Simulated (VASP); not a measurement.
# HoSb with r2SCAN + U: from relaxation to properties

How well does r2SCAN + U reproduce what experiment finds for HoSb? The cell is relaxed first, and properties follow on it. The steps: full relaxation (r2SCAN + U), second relaxation, density, ELF and potential (r2SCAN + U), bands along the symmetry lines (r2SCAN + U), density of states (r2SCAN + U), optical spectrum (r2SCAN + U) and band structure (r2SCAN + U + SOC). Left out of this account: 1 further run (core levels: core levels are not valid at this level). The start is a cell from a database of measured crystal structures.

Main program and level: VASP 6.6.1; r2SCAN, DFT+U (Ho f 7 eV), spin-polarised from a ferromagnetic start (one magnetic atom a cell); plane waves and PAW (Ho, Sb), in the first sound run; inputs show where later runs differ.

The experiments to compare with:

For HoSb, rock salt (Sn-flux-grown single crystal), “Observation of gapped state in rare-earth monopnictide HoSb” (2020, pmc:7395779) gives, by single-crystal X-ray diffraction: lattice constant a (cubic lattice parameter a) 6.13 ± 0.01 Å [measurement temperature not stated].

### 1. The starting structure

Before any relaxation, the start is as follows. The structure is cubic, space group Fm-3m (No. 225). The conventional cell has a = 6.130 Å, b = 6.130 Å, c = 6.130 Å, α = 90.00°, β = 90.00°, γ = 90.00°. Nearest to Ho lie 6 Sb at 3.06 Å. Sb has 6 Ho at 3.06 Å nearest. Farther neighbours are not listed.

Structure file:

```cif
data_structure
_symmetry_space_group_name_H-M 'Fm-3m'
_symmetry_Int_Tables_number 225
_cell_length_a 6.1300
_cell_length_b 6.1300
_cell_length_c 6.1300
_cell_angle_alpha 90.000
_cell_angle_beta 90.000
_cell_angle_gamma 90.000
_cell_volume 230.35
loop_
_atom_site_label
_atom_site_type_symbol
_atom_site_symmetry_multiplicity
_atom_site_Wyckoff_symbol
_atom_site_fract_x
_atom_site_fract_y
_atom_site_fract_z
_atom_site_occupancy
Ho1 Ho 4 a 0.00000 0.00000 0.00000 1
Sb1 Sb 4 b 0.50000 0.00000 0.00000 1
```

### 2. Full relaxation (r2SCAN + U)

The start need not lie at this functional's minimum. ISIF = 3 frees volume, shape and positions, and EDIFFG sets the threshold on forces and stress at which the search stops. r2SCAN adds the kinetic-energy density, costs more than a GGA and is run with LASPH. A Hubbard U penalises fractional filling of the localised shell, which semilocal functionals favour.

INCAR reads:

```
SYSTEM = HoSb
PREC = Accurate
ENCUT = 450
EDIFF = 1E-06
NELM = 150
ISMEAR = 0
SIGMA = 0.05
LREAL = .FALSE.
ALGO = Normal
METAGGA = R2SCAN
LASPH = .TRUE.
NBANDS = 20
ISPIN = 2
MAGMOM = 4 0
LDAU = .TRUE.
LDAUTYPE = 2
LDAUL = 3 -1
LDAUU = 7 0
LDAUJ = 0 0
LDAUPRINT = 1
LMAXMIX = 6
AMIX = 0.2
BMIX = 1E-04
AMIX_MAG = 0.8
BMIX_MAG = 1E-04
LORBIT = 11
LWAVE = .FALSE.
LCHARG = .FALSE.
KPAR = 2
IBRION = 2
NSW = 60
ISIF = 3
EDIFFG = -0.01
```

POSCAR reads:

```
HoSb
1.0
    0.0000000000      3.0650000000      3.0650000000
    3.0650000000      0.0000000000      3.0650000000
    3.0650000000      3.0650000000      0.0000000000
Ho Sb
1 1
Direct
    0.0000000000      0.0000000000      0.0000000000
    0.5000000000      0.5000000000      0.5000000000
```

KPOINTS reads:

```
Automatic mesh
0
Gamma
6 6 6
0 0 0
```

PAW data sets: Ho and Sb (PBE family, release 64).

Run with:

```sh
$ mpirun -np 2 vasp_std
```

The log of the run:

```text
[banner, memory and clock lines left out]
running    2 mpi-ranks, on    1 nodes
 distrk:  each k-point on    1 cores,    2 groups
 distr:  one band on    1 cores,    1 groups

 POSCAR found type information on POSCAR HoSb
 POSCAR found :  2 types and       2 ions
|                                                                             |
|               ----> ADVICE to this user running VASP <----                  |
|                                                                             |
|     You enforced a specific xc type in the INCAR file but a different       |
|     [... a line on the potential file left out ...]
|     I HOPE YOU KNOW WHAT YOU ARE DOING!                                     |
|                                                                             |

 LDA part: xc-table for (None), standard interpolation
 POSCAR, INCAR and KPOINTS ok, starting setup
 FFT: planning ... GRIDC
 FFT: planning ... GRID_SOFT
 FFT: planning ... GRID
 WAVECAR not read
 entering main loop
       N       E                     dE             d eps       ncg     rms          rms(c)
DAV:   1     0.101794283605E+03    0.10179E+03   -0.93318E+03  1660   0.590E+03
DAV:   2    -0.352732166748E+02   -0.13707E+03   -0.12754E+03  1684   0.485E+02
DAV:   3    -0.577042094507E+02   -0.22431E+02   -0.21887E+02  1800   0.123E+02
DAV:   4    -0.605403657907E+02   -0.28362E+01   -0.27915E+01  2484   0.326E+01
DAV:   5    -0.607672609129E+02   -0.22690E+00   -0.22641E+00  2012   0.121E+01    0.597E+01
DAV:   6    -0.586778420359E+02    0.20894E+01   -0.20626E+01  1496   0.170E+02    0.548E+01
DAV:   7    -0.579505113443E+02    0.72733E+00   -0.37361E+01  1592   0.115E+02    0.290E+01
DAV:   8    -0.623746694548E+02   -0.44242E+01   -0.43180E+00  2244   0.638E+01    0.201E+01
DAV:   9    -0.643395446133E+02   -0.19649E+01   -0.80052E-01  1996   0.558E+01    0.131E+01
DAV:  10    -0.647411398887E+02   -0.40160E+00   -0.10612E+00  2100   0.356E+01    0.115E+01
DAV:  11    -0.646572378227E+02    0.83902E-01   -0.58626E-01  2284   0.160E+01    0.200E+01
DAV:  12    -0.648914136066E+02   -0.23418E+00   -0.83269E-02  2084   0.445E+00    0.221E+01
DAV:  13    -0.649785493442E+02   -0.87136E-01   -0.98683E-03  2224   0.147E+00    0.177E+01
DAV:  14    -0.650670601236E+02   -0.88511E-01   -0.10204E-02  2136   0.204E+00    0.125E+01
DAV:  15    -0.652079052783E+02   -0.14085E+00   -0.75655E-02  1868   0.738E+00    0.170E+00
DAV:  16    -0.651925575973E+02    0.15348E-01   -0.31497E-02  1840   0.472E+00    0.361E+00
DAV:  17    -0.652065968410E+02   -0.14039E-01   -0.42824E-03  2204   0.146E+00    0.104E+00
DAV:  18    -0.652079080667E+02   -0.13112E-02   -0.62044E-04  2252   0.412E-01    0.857E-01
DAV:  19    -0.652088443445E+02   -0.93628E-03   -0.46507E-04  2004   0.735E-01    0.565E-01
DAV:  20    -0.652080133684E+02    0.83098E-03   -0.11682E-03  1520   0.104E+00    0.347E-01
DAV:  21    -0.652078383274E+02    0.17504E-03   -0.80027E-03  1752   0.280E+00    0.456E-01
DAV:  22    -0.652079809661E+02   -0.14264E-03   -0.14198E-03  2104   0.229E-01    0.151E+00
DAV:  23    -0.652079879279E+02   -0.69617E-05   -0.77406E-05  2244   0.713E-02    0.158E+00
DAV:  24    -0.652080184071E+02   -0.30479E-04   -0.13484E-04  1716   0.317E-01    0.191E+00
DAV:  25    -0.652080097868E+02    0.86203E-05   -0.40529E-05  2320   0.594E-02    0.254E+00
DAV:  26    -0.652080186653E+02   -0.88785E-05   -0.16590E-05  1708   0.119E-01    0.280E+00
DAV:  27    -0.652079975590E+02    0.21106E-04   -0.38767E-04  1532   0.606E-01    0.993E-01
DAV:  28    -0.652080355775E+02   -0.38019E-04   -0.18833E-04  2452   0.261E-01    0.393E-01
DAV:  29    -0.652080356319E+02   -0.54342E-07   -0.16025E-05  1844   0.357E-02    0.460E-01
DAV:  30    -0.652080308025E+02    0.48294E-05   -0.10971E-05  1924   0.845E-02    0.496E-01
DAV:  31    -0.652080176298E+02    0.13173E-04   -0.90352E-05  1732   0.277E-01    0.450E-01
DAV:  32    -0.652080206226E+02   -0.29928E-05   -0.15534E-05  2328   0.438E-02    0.205E-01
DAV:  33    -0.652080207492E+02   -0.12661E-06   -0.29996E-06  1428   0.484E-02
   1 F= -.65208021E+02 E0= -.65207924E+02  d E =-.652080E+02  mag=     4.0024
 curvature:   0.00 expect dE= 0.000E+00 dE for cont linesearch  0.000E+00
 trial: gam= 0.00000 g(F)=  0.285E-60 g(S)=  0.278E-01 ort = 0.000E+00 (trialstep = 0.100E+01)
 search vector abs. value=  0.278E-01
 bond charge predicted
       N       E                     dE             d eps       ncg     rms          rms(c)
DAV:   1    -0.663313918144E+02   -0.11234E+01   -0.10638E+01  1676   0.681E+01    0.867E+01
DAV:   2    -0.653618533786E+02    0.96954E+00   -0.65051E+00  1856   0.432E+01    0.289E+01
DAV:   3    -0.652949418587E+02    0.66912E-01   -0.41609E-01  2380   0.815E+00    0.194E+01
DAV:   4    -0.652576116006E+02    0.37330E-01   -0.55061E-02  2196   0.135E+00    0.873E+00
DAV:   5    -0.652379416121E+02    0.19670E-01   -0.16500E-02  2440   0.104E+00    0.969E+00
DAV:   6    -0.652122583908E+02    0.25683E-01   -0.55834E-02  2284   0.162E+00    0.585E+00
DAV:   7    -0.652115650693E+02    0.69332E-03   -0.30349E-02  2512   0.112E+00    0.157E+00
DAV:   8    -0.652122037726E+02   -0.63870E-03   -0.15125E-03  1680   0.300E-01    0.555E-01
DAV:   9    -0.652124983593E+02   -0.29459E-03   -0.50789E-04  2484   0.146E-01    0.306E-01
DAV:  10    -0.652126397993E+02   -0.14144E-03   -0.55169E-05  1976   0.633E-02    0.982E-02
DAV:  11    -0.652126406441E+02   -0.84486E-06   -0.14575E-04  2380   0.702E-02    0.448E-02
DAV:  12    -0.652126411205E+02   -0.47634E-06   -0.93654E-06  1764   0.203E-02
   2 F= -.65212641E+02 E0= -.65212504E+02  d E =-.462037E-02  mag=     4.0046
 trial-energy change:   -0.004620  1 .order   -0.003242   -0.027850    0.021366
 step:   0.6060(harm=  0.5659)  dis= 0.00000  next Energy=   -65.216766 (dE=-0.875E-02)
 bond charge predicted
       N       E                     dE             d eps       ncg     rms          rms(c)
DAV:   1    -0.653734974072E+02   -0.16086E+00   -0.15917E+00  1656   0.252E+01    0.228E+01
DAV:   2    -0.652782202792E+02    0.95277E-01   -0.30269E-01  1984   0.148E+01    0.120E+01
DAV:   3    -0.652268443983E+02    0.51376E-01   -0.11414E-01  1780   0.104E+01    0.631E+00
DAV:   4    -0.652230550273E+02    0.37894E-02   -0.27686E-02  2304   0.105E+00    0.168E+00
DAV:   5    -0.652194644700E+02    0.35906E-02   -0.47230E-03  2428   0.105E+00    0.304E+00
DAV:   6    -0.652190203848E+02    0.44409E-03   -0.89921E-04  2388   0.446E-01    0.157E+00
DAV:   7    -0.652165344929E+02    0.24859E-02   -0.68197E-03  2372   0.121E+00    0.258E+00
DAV:   8    -0.652166906453E+02   -0.15615E-03   -0.29689E-03  2456   0.810E-01    0.772E-01
DAV:   9    -0.652166562886E+02    0.34357E-04   -0.74412E-04  2304   0.550E-01    0.298E-01
DAV:  10    -0.652167052216E+02   -0.48933E-04   -0.19078E-04  2396   0.151E-01    0.358E-01
DAV:  11    -0.652167207106E+02   -0.15489E-04   -0.35337E-05  2092   0.133E-01    0.105E-01
DAV:  12    -0.652167174703E+02    0.32403E-05   -0.49398E-06  1828   0.490E-02    0.493E-02
DAV:  13    -0.652167183725E+02   -0.90220E-06   -0.47831E-07  1136   0.113E-02
   3 F= -.65216718E+02 E0= -.65216598E+02  d E =-.869762E-02  mag=     4.0039
 curvature:  -0.28 expect dE=-0.464E-05 dE for cont linesearch -0.464E-05
 trial: gam= 0.00000 g(F)=  0.524E-60 g(S)=  0.165E-04 ort =-0.678E-03 (trialstep = 0.921E+00)
 search vector abs. value=  0.165E-04
 reached required accuracy - stopping structural energy minimisation
```

Wall time 8.9 min (2 MPI ranks of AMD EPYC 7R43, shared host); peak memory 0.4 GiB.

The logs omit lines about the potential files and the build; timing stands in the text.

(Continued in part 2 of 7.)

[Lines on the potential files, build, host, timing and source positions are cut from VASP's logs without a mark.]

[Logs are printed without paths, hosts, clocks, repeated set-up lines and the standing remarks that a program may print on its own settings, such as how far it seeks lower states.]

[Hosts, paths, dates, database ids (printed as entryN), source tags and the programs' standing remarks are cut or masked in the printed files.]

[A measured line is paired with the nearest computed mode of its activity, which favours agreement.]

[In band tables of VASP the shares of atoms and orbitals are scaled to a sum of 1 inside the atoms' spheres.]
